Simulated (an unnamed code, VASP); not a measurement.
**TlBiSe2: VASP beside the unnamed code**

One calculation is typed for both programs; each brings its own data sets and cutoff. How far apart do they land? The cell comes out of the VASP series on this material, whose earlier steps may have relaxed, scaled or displaced it; both programs get it as it stands.

Calculated with the unnamed code; plane waves, with VASP 6.6.1 beside it; relaxation of cell and atoms at LDA.

**1. The structure**

Symmetry: R-3m, No. 166, trigonal system. Conventional cell: a = 4.210 Å, b = 4.210 Å, c = 21.707 Å, α = 90.00°, β = 90.00°, γ = 120.00°. Nearest to Bi lie 6 Se at 2.93 Å. Tl has 6 Se at 3.13 Å nearest. Se has 3 Bi at 2.93 Å and 3 Tl at 3.13 Å nearest. Farther neighbours and most contacts between anions are not listed.

**2. The unnamed code: relaxation of cell and atoms, LDA**

The unnamed code runs on its default PAW (the set named soft_2) files.

The relaxed volume is the usual yardstick between codes: its relative difference is about their pressure difference at one cell divided by the bulk modulus.

Contents of input.yaml:

```yaml
crystal:
  lattice:
    - [2.1049586952, 1.2152984693, 7.2357777771]
    - [-2.1049586952, 1.2152984693, 7.2357777771]
    - [0.0, -2.4305969386, 7.2357777771]
  atoms:
    - { symbol: Bi, position: [0.0, 0.0, 0.0] }
    - { symbol: Tl, position: [0.5, 0.5, 0.5] }
    - { symbol: Se, position: [0.257711872, 0.257711872, 0.257711872] }
    - { symbol: Se, position: [0.742288128, 0.742288128, 0.742288128] }
hamiltonian:
  xc: lda
  pseudopotentials: { kind: paw }
kpoints:
  mp_grid: { grid: [6, 6, 6] }
scf:
  occupations: { method: gaussian, width: 0.03 }
relax:
  f_tol: 0.01
  max_steps: 60
  cell: { stress_tol: 0.05 }
output:
  forces: true
  stress: true
```

Started as:

```console
dft run input.yaml --threads 4 --pin off --max-ram 9216MiB --backend cpu --events-out ev --progress --plain --runs-dir out
```

Numbers of over 12 decimals in the logs are rounded to 6 here.

The log of the run:

```text
basis.fft_grid_basis auto: the FFT boxes are laid along the combinations [[1, 0, -1], [0, 1, -1], [0, 0, 1]] of the cell's own vectors, 4.210, 4.210 and 7.633 Å long. The dense box has 30×30×54 points. Along the cell's own vectors, as sized, it would have 54×54×54, 3.24 times as many. Of the 12 symmetry operations that the crystal satisfies within crystal.symmetry.tolerance (time reversal apart; of a slab, those that [...]
Engine: dft, aarch64-unknown-linux-gnu
Pseudopotentials: kind: paw
Pseudopotential: Bi, paw, valence charge 15, recommended cutoff 420 eV (normal), Bi.paw
Pseudopotential: Tl, paw, valence charge 13, recommended cutoff 420 eV (normal), Tl.paw
Pseudopotential: Se, paw, valence charge 16, recommended cutoff 420 eV (normal), Se.paw
Functional definition: SPW92
  exchange = slater_x
  correlation = pw_c
Crystal: 4 atoms, lattice volume = 111.061 Å³
Basis set: ecut = 420 eV, 2161 PW (Γ), FFT grids on a1−a3, a2−a3, a3
Bands: 36, of which v1, the nominal top of the filled ones, is band 30 counted from 1 (29 counted from 0)
Symmetry: 12 space group operations
Space group: R-3m (ITA 166), of the structure as read, at distance tolerance 4.8e-5 Å
k-points: 32 of 216
Non-local potential: Bi, projectors of the file, l = 0: 2, l = 1: 2, l = 2: 2, l = 3: 2
Non-local potential: Tl, projectors of the file, l = 0: 2, l = 1: 2, l = 2: 2, l = 3: 1
Non-local potential: Se, projectors of the file, l = 0: 2, l = 1: 2, l = 2: 3, l = 3: 1
PAW form: soft (Blöchl's): semilocal exchange-correlation on the pseudo side does not see the compensation charge
PAW frozen core: Bi, regenerated for the run's functional, and the local potential with it (the file was generated under x = pbe(κ = 0.804, μ = 0.219515), c = pbe(β = 0.066725))
PAW frozen core: Tl, regenerated for the run's functional, and the local potential with it (the file was generated under x = pbe(κ = 0.804, μ = 0.219515), c = pbe(β = 0.066725))
PAW frozen core: Se, regenerated for the run's functional, and the local potential with it (the file was generated under x = pbe(κ = 0.804, μ = 0.219515), c = pbe(β = 0.066725))
PAW one-centre angular grid: Bi, 590 points (default); XC on 64 Gauss nodes
PAW one-centre angular grid: Tl, 590 points (default); XC on 64 Gauss nodes
PAW one-centre angular grid: Se, 590 points (default); XC on 64 Gauss nodes
Initial density: superposition of atomic densities (neutral atoms: chi_scale 0, normalization atom), corrected by the library's trained network
Initial wavefunctions: pseudopotential atomic-orbital guess
Functional: x = slater, c = lda
SCF iter   1: F=—  HF=-34000.603478 eV  |F-HF|=—  |Δ(HF+E_count)|=         —  Δρ=4.38e-3  dr2=1.84e-2  ethr=1.77e-3  ⟨swp⟩=7.7  Hψ=4917  notcnv=0  defer=1
preconditioner: auto → Resta (q_TF=auto, 2.462 Å⁻¹)  ε∞=4.2  [insulator: Δε(μ)=0.167 eV  Ē_g=10.754 eV  σ=0.030 eV  W_gap=1.00  n_scr=28 (ndim 8)  ℏωp=19.3 eV  f_vac=0.024  D(μ)=0.00/eV (n_scr^D=0)  ε∞_Penn≈4.2]
SCF iter   2: F=—  HF=-34000.596587 eV  |F-HF|=—  |Δ(HF+E_count)|=   6.89e-3  Δρ=2.31e-3  dr2=3.83e-3  ethr=3.06e-5  ⟨swp⟩=2.0  Hψ=1961  notcnv=0  defer=48
SCF iter   3: F=—  HF=-34000.595611 eV  |F-HF|=—  |Δ(HF+E_count)|=   9.76e-4  Δρ=5.48e-4  dr2=3.55e-4  ethr=6.38e-6  ⟨swp⟩=2.7  Hψ=1729  notcnv=0  defer=48
SCF iter   4: F=—  HF=-34000.595535 eV  |F-HF|=—  |Δ(HF+E_count)|=   7.56e-5  Δρ=1.40e-4  dr2=1.94e-5  ethr=5.92e-7  ⟨swp⟩=2.1  Hψ=1487  notcnv=0  defer=48
SCF iter   5: F=—  HF=-34000.595543 eV  |F-HF|=—  |Δ(HF+E_count)|=   7.89e-6  Δρ=3.12e-5  dr2=1.07e-6  ethr=3.24e-8  ⟨swp⟩=2.0  Hψ=2064  notcnv=0  defer=48
SCF iter   6: F=—  HF=-34000.595543 eV  |F-HF|=—  |Δ(HF+E_count)|=   4.44e-7  Δρ=1.48e-5  dr2=2.08e-7  ethr=1.67e-10  ⟨swp⟩=5.0  Hψ=4925  notcnv=0
SCF iter   7: F=-34000.595543 eV  HF=-34000.595543 eV  |F-HF|=3.35e-9  |Δ(HF+E_count)|=   1.01e-7  Δρ=3.91e-6  dr2=2.33e-8  ethr=1.67e-10  ⟨swp⟩=4.0  Hψ=3772  notcnv=0
SCF 1 converged in 7 iterations: F = -34000.595543 eV  dr2 = 2.33e-8
  greatest PAW one-centre occupation: 1.000 electrons in one spin orbital (limit 2), on the Se atom at site 3 (counted from 0), in its partial waves of l = 2
relax step   1: F+E_penalty+E_count = -34000.59554294 eV  Δ(F+E_penalty+E_count) = +0.000e0 eV  max|allowed force component| = 1.953e-2 eV/Å  Δτ_max = 0.0000 Å  P = -0.154 GPa  Ω = 111.061 Å³  (7 SCF iters, dr2 threshold 1.00e-7 eV, accepted)
[...]
relax step   2: F+E_penalty+E_count = -34000.59555551 eV  Δ(F+E_penalty+E_count) = -1.257e-5 eV  max|allowed force component| = 3.328e-2 eV/Å  Δτ_max = 0.0053 Å  P = +0.160 GPa  Ω = 110.586 Å³  energy of the carried Pulay correction = +9.039e-5 eV  (5 SCF iters, dr2 threshold 6.20e-8 eV, rejected (line search))
[...]
relax step   3: F+E_penalty+E_count = -34000.59573660 eV  Δ(F+E_penalty+E_count) = -1.937e-4 eV  max|allowed force component| = 2.187e-3 eV/Å  Δτ_max = 0.0015 Å  P = -0.025 GPa  Ω = 110.847 Å³  energy of the carried Pulay correction = +4.079e-5 eV  (8 SCF iters, accepted)
[...]
relax step   4: F+E_penalty+E_count = -34000.59569753 eV  Δ(F+E_penalty+E_count) = +3.908e-5 eV  max|allowed force component| = 2.186e-3 eV/Å  Δτ_max = 0.0000 Å  P = -0.025 GPa  Ω = 110.847 Å³  stress off target by 2.79e-2 GPa  SCF on the basis re-selected at this cell (its energy is not comparable with the rows above)  (4 SCF iters)
basis re-selected at this cell: Δ(F+E_penalty+E_count) = +3.908e-5 eV, ΔP = +0.000 GPa vs the last step (what re-selecting the basis moved, of the pressure what is left beyond the Pulay correction that the steps carried, after the strain that the cell walked since its last selection, with what the two solves' SCF thresholds leave and, on support functions, any second-order correction that the steps lacked; it is no m [...]
SCF converged after 4 iterations
Free energy (F): -34000.595698 eV
Harris-Foulkes:  -34000.595698 eV  (|F-HF|=0.00e0)
Internal energy: -34000.595698 eV  (E = F + TS)
E sigma→0 (E₀):  -34000.595698 eV
Entropy (-TS):   -0.000000 eV (-0.000 meV/atom)
Fermi energy:    9.225371 eV
--- Per-component energies (eV) ---
  E_band       = -857.448618
  E_kinetic    = 874.210246
  E_local      = -7349.024923  (includes V_loc(G=0)·N_el)
  E_nonlocal   = -290.756895
  E_hartree    = 3264.891672
  E_xc         = -588.668608
  E_vxc        = -487.031228  (∫ρ·V_xc dr)
  E_paw        = -23873.013394  (= ΣΔE_a)
  E_vpaw       = -134.627511  (= ΣTr[D̂ρ^β])
  E_aug_tail   = -0.001706  (compensation charges beyond the density's cutoff)
  E_ewald      = -6042.520368
  E_core_change = 4.288279  (= ΣΔE_core)
  E_smearing   = -0.000000  (= −TS)
  E_closure    = -0.000000  (closes the sum)
  Σ components = -34000.595698   (vs F -34000.595698, Δ=0.00e0)
--- Forces (eV/Å), atoms counted from 1 ---
  atom   1  Bi     0.00000000    -0.00000000     0.00000000
  atom   2  Tl    -0.00000000     0.00000000     0.00000000
  atom   3  Se     0.00000000     0.00000000     0.00218586
  atom   4  Se    -0.00000000    -0.00000000    -0.00218586
  max |Σ_I F_I| component: 5.78e-19 eV/Å
--- Stress (GPa, compression-positive) ---
       -0.027857       0.000000       0.000000
        0.000000      -0.027857       0.000000
        0.000000       0.000000      -0.018682
  P = ⅓ Tr σ = -0.0248 GPa (-0.248 kbar)
--- Relaxed structure (3 steps of the walk, 2 accepted, 1 SCFs on fresh bases) ---
  F+E_penalty+E_count = -34000.59569753 eV   max|allowed force component| = 2.186e-3 eV/Å   (the final SCF, on the basis selected at the relaxed cell)
  cell:  # Å, volume = 110.8465 Å³
    - [2.103390, 1.214393, 7.232559]
    - [-2.103390, 1.214393, 7.232559]
    - [0, -2.428785, 7.232559]
  atoms:
    - { symbol: Bi, position: [0, 0, 0] }
    - { symbol: Tl, position: [0.500000, 0.500000, 0.500000] }
    - { symbol: Se, position: [0.257779, 0.257779, 0.257779] }
    - { symbol: Se, position: [0.742221, 0.742221, 0.742221] }
```

Elapsed: 12 s, on 4 threads of Arm Neoverse N1, shared host; peak memory 0.47 GiB; 46 s of CPU time.

**3. VASP: relaxation of cell and atoms, LDA**

The same cell, functional (in two slightly different forms), mesh and smearing now go to VASP, with its own data sets and cutoff.

Lines of VASP's logs that name or quote its potential files are left out.

Contents of INCAR:

```
SYSTEM = TlBiSe2
PREC = Accurate
ENCUT = 450
EDIFF = 1E-06
NELM = 100
ISMEAR = 0
SIGMA = 0.03
LREAL = .FALSE.
ALGO = Normal
GGA = CA
NBANDS = 26
LORBIT = 11
LWAVE = .FALSE.
LCHARG = .FALSE.
KPAR = 4
IBRION = 2
NSW = 50
ISIF = 3
EDIFFG = -0.004
```

Contents of POSCAR:

```
TlBiSe2
1.0
    2.1049586952      1.2152984693      7.2357777771
   -2.1049586952      1.2152984693      7.2357777771
    0.0000000000     -2.4305969386      7.2357777771
Bi Tl Se
1 1 2
Direct
    0.0000000000      0.0000000000      0.0000000000
    0.5000000000      0.5000000000      0.5000000000
    0.2577118720      0.2577118720      0.2577118720
    0.7422881280      0.7422881280      0.7422881280
```

Contents of KPOINTS:

```
Automatic mesh
0
Gamma
6 6 6
0 0 0
```

The projector-augmented-wave data sets are Bi_d, Tl_d and Se (LDA family, release 64).

Started as:

```console
mpirun -np 4 vasp_std
```

The log of the run:

```text
[banner, memory and clock lines left out]
running    4 mpi-ranks, on    1 nodes
 distrk:  each k-point on    1 cores,    4 groups
 distr:  one band on    1 cores,    1 groups

 POSCAR found type information on POSCAR BiTlSe
 POSCAR found :  3 types and       4 ions
 LDA part: xc-table for (Slater(with rela. corr.)+CA(PZ))
 , standard interpolation
 POSCAR, INCAR and KPOINTS ok, starting setup
 FFT: planning ... GRIDC
 FFT: planning ... GRID_SOFT
 FFT: planning ... GRID
 WAVECAR not read
 entering main loop
       N       E                     dE             d eps       ncg     rms          rms(c)
DAV:   1     0.306098694926E+03    0.30610E+03   -0.18088E+04  1664   0.137E+03
DAV:   2     0.855662265044E+01   -0.29754E+03   -0.29081E+03  1840   0.355E+02
DAV:   3    -0.171764253721E+02   -0.25733E+02   -0.24954E+02  2014   0.107E+02
DAV:   4    -0.179656820115E+02   -0.78926E+00   -0.78778E+00  1904   0.199E+01
DAV:   5    -0.179881928930E+02   -0.22511E-01   -0.22507E-01  2272   0.358E+00    0.519E+00
DAV:   6    -0.174486710724E+02    0.53952E+00   -0.13693E+00  2126   0.620E+00    0.329E+00
DAV:   7    -0.174462680773E+02    0.24030E-02   -0.27578E-01  1754   0.208E+00    0.160E+00
DAV:   8    -0.174420826377E+02    0.41854E-02   -0.21456E-02  2008   0.110E+00    0.282E-01
DAV:   9    -0.174414888577E+02    0.59378E-03   -0.33471E-03  1914   0.355E-01    0.622E-02
DAV:  10    -0.174415197439E+02   -0.30886E-04   -0.28458E-04  1890   0.960E-02    0.299E-02
DAV:  11    -0.174415244654E+02   -0.47215E-05   -0.40134E-05  2096   0.303E-02    0.847E-03
DAV:  12    -0.174415238079E+02    0.65757E-06   -0.79934E-06  1888   0.141E-02
   1 F= -.17441524E+02 E0= -.17441524E+02  d E =-.174415E+02
 curvature:   0.00 expect dE= 0.000E+00 dE for cont linesearch  0.000E+00
 trial: gam= 0.00000 g(F)=  0.277E-06 g(S)=  0.484E-05 ort = 0.000E+00 (trialstep = 0.100E+01)
 search vector abs. value=  0.512E-05
 reached required accuracy - stopping structural energy minimisation
```

OUTCAR, selected parts (step 3):

```text
ion  position               nearest neighbor table
   1  0.000  0.000  0.000-   4 2.93   3 2.93   4 2.93   4 2.93   3 2.93   3 2.93
   2  0.500  0.500  0.500-   3 3.13   4 3.13   3 3.13   3 3.13   4 3.13   4 3.13
   3  0.258  0.258  0.258-   1 2.93   1 2.93   1 2.93   2 3.13   2 3.13   2 3.13
   4  0.742  0.742  0.742-   1 2.93   1 2.93   1 2.93   2 3.13   2 3.13   2 3.13

  LATTYP: Found a trigonal (rhomboedric) cell.
 ALAT       =     7.6331043172
 COS(alpha) =     0.8479050632

 Subroutine GETGRP returns: Found 12 space group operations
 (whereof 12 operations were pure point group operations)

The static configuration has the point symmetry D_3d.

 Found     32 irreducible k-points:

   k-points           NKPTS =     32   k-points in BZ     NKDIM =     32   number of bands    NBANDS=     26

   dimension x,y,z NGX =    54 NGY =   54 NGZ =   54
   dimension x,y,z NGXF=   108 NGYF=  108 NGZF=  108

   ENCUT  =  450.0 eV  33.07 Ry    5.75 a.u.  13.20 13.20 13.20*2*pi/ulx,y,z

   NELECT =      40.0000    total number of electrons

 k-points in reciprocal lattice and weights: Automatic mesh
   0.00000000  0.00000000  0.00000000       0.005
   0.16666667 -0.00000000  0.00000000       0.028
   0.33333333 -0.00000000 -0.00000000       0.028
   0.50000000  0.00000000 -0.00000000       0.014
   0.16666667  0.16666667  0.00000000       0.028
   0.33333333  0.16666667 -0.00000000       0.056
   0.50000000  0.16666667  0.00000000       0.056
  -0.33333333  0.16666667 -0.00000000       0.056
  -0.16666667  0.16666667  0.00000000       0.028
[...]
-0.33333333  0.50000000  0.33333333       0.028
   0.50000000  0.50000000  0.50000000       0.005

 average (electrostatic) potential at core
       1-106.1406       2 -83.8439       3 -59.0711       4 -59.0711

 E-fermi :   5.2672

 k-point     1 :       0.0000    0.0000    0.0000
  band No.  band energies     occupation
    ...
     16       2.9888      2.00000
     17       2.9888      2.00000
     18       3.6701      2.00000
     19       3.6701      2.00000
     20       5.1179      2.00000
     21       5.3916      0.00000
     22       6.5524      0.00000
     23       6.5524      0.00000
     24      10.3226      0.00000
     25      10.7976      0.00000
    ...

 k-point     2 :       0.1667   -0.0000    0.0000
  band No.  band energies     occupation
    ...
     16       2.5787      2.00000
     17       2.8795      2.00000
     18       3.5148      2.00000
     19       3.9019      2.00000
     20       4.1815      2.00000
     21       6.4520      0.00000
     22       7.1367      0.00000
     23       7.5795      0.00000
     24       9.3144      0.00000
     25       9.7968      0.00000
    ...

 k-point     3 :       0.3333   -0.0000   -0.0000
  band No.  band energies     occupation
    ...
     16       1.9910      2.00000
     17       2.6053      2.00000
     18       3.2111      2.00000
     19       3.2385      2.00000
     20       3.8701      2.00000
     21       6.9679      0.00000
     22       7.6047      0.00000
     23       7.9330      0.00000
     24       9.2007      0.00000
     25       9.8872      0.00000
    ...

  Total        0.0114220      0.0114220      0.0118532      0.0000000     -0.0000000      0.0000000
  in kB        0.1647738      0.1647738      0.1709943      0.0000000     -0.0000000      0.0000000
  external PRESSURE =       0.1668473 kB  Pullay stress =       0.0000000 kB

  energy-cutoff  :      450.00
  volume of cell :      111.06
      direct lattice vectors                 reciprocal lattice vectors
     2.104958695  1.215298469  7.235777777     0.237534352  0.137140522  0.046067381
    -2.104958695  1.215298469  7.235777777    -0.237534352  0.137140522  0.046067381
     0.000000000 -2.430596939  7.235777777     0.000000000 -0.274281044  0.046067381

 POSITION                                       TOTAL-FORCE (eV/Angst)
 -----------------------------------------------------------------------------------
      0.00000      0.00000      0.00000        -0.000000     -0.000000      0.000000
      0.00000      0.00000     10.85367         0.000000     -0.000000      0.000000
      0.00000      0.00000      5.59424        -0.000000     -0.000000      0.001693
      0.00000      0.00000     16.11310        -0.000000      0.000000     -0.001693
 -----------------------------------------------------------------------------------
    total drift:                                0.000000     -0.000000      0.000000

  FREE ENERGIE OF THE ION-ELECTRON SYSTEM (eV)
  ---------------------------------------------------
  free  energy   TOTEN  =       -17.4415238079 eV

  energy  without entropy=      -17.4415236889  energy(sigma->0) =      -17.44152375

 reached required accuracy - stopping structural energy minimisation

 total charge
# of ion       s       p       d       tot
------------------------------------------
    1        1.624   1.076   9.965  12.665
    2        1.255   0.262   9.658  11.175
    3        1.484   2.302   0.023   3.809
    4        1.484   2.302   0.023   3.809
--------------------------------------------------
tot          5.847   5.942  19.670  31.458

[... 3 further parts left out ...]
```

CONTCAR:

```
TlBiSe2
   1.00000000000000
     2.1049586952000001    1.2152984693000000    7.2357777771000000
    -2.1049586952000001    1.2152984693000000    7.2357777771000000
     0.0000000000000000   -2.4305969385999999    7.2357777771000000
  Bi              Tl              Se
     1     1     2
Direct
     0.0000000000000000    0.0000000000000000    0.0000000000000000
     0.5000000000000000    0.5000000000000000    0.5000000000000000
     0.2577118720000016    0.2577118720000016    0.2577118720000016
     0.7422881279999984    0.7422881279999984    0.7422881279999984
```

The run keeps the 12 symmetry operations of its start, so it cannot find a distortion of lower symmetry.

**4. Differences**

Known differences besides the PAW data sets themselves: the two LDA forms differ slightly; both relaxations stop at a tolerance, which leaves soft axes loose, and VASP keeps its plane-wave basis; the data sets hold 60 valence electrons in the unnamed code (default PAW (the set named soft_2) files) and 40 in VASP; the cutoff is 420 eV in the unnamed code and 450 eV in VASP; the unnamed code makes its cores anew for this functional, VASP keeps those of its LDA data sets; the unnamed code adds a Pulay correction to the stress that steers its cell, VASP none. Total energies have different zeros and are not compared.

The two programs side by side:

```csv
quantity,unnamed code,VASP,difference
volume (Å³),110.85,111.06,-0.19 %
"edge a after relaxation, in the typed setting (Å)",7.630,7.633,-0.05 %
```

The walks stopped with -0.02 GPa left in the unnamed code and 0.02 GPa in VASP; each walk ends within a tolerance, so the volume difference is uncertain by about these residues over the bulk modulus, most in soft cells.

**5. What came out**

| Property | Result |
| --- | --- |
| difference in volume (relaxation of cell and atoms, LDA) | -0.19 % |

In words: The difference in volume is -0.19 % (relaxation of cell and atoms, LDA), within the 1.2 % picked in this series as the mark of a large difference, as far as the stopping tolerances let one tell. Differences of this kind measure data sets and numerical settings, not the functional's error against experiment.

[Lines on the potential files, build, host, timing and source positions are cut from VASP's logs without a mark.]

[Logs are printed without paths, hosts, clocks, repeated set-up lines and the standing remarks that a program may print on its own settings, such as how far it seeks lower states.]

[Hosts, paths, dates, database ids (printed as entryN), source tags and the programs' standing remarks are cut or masked in the printed files.]
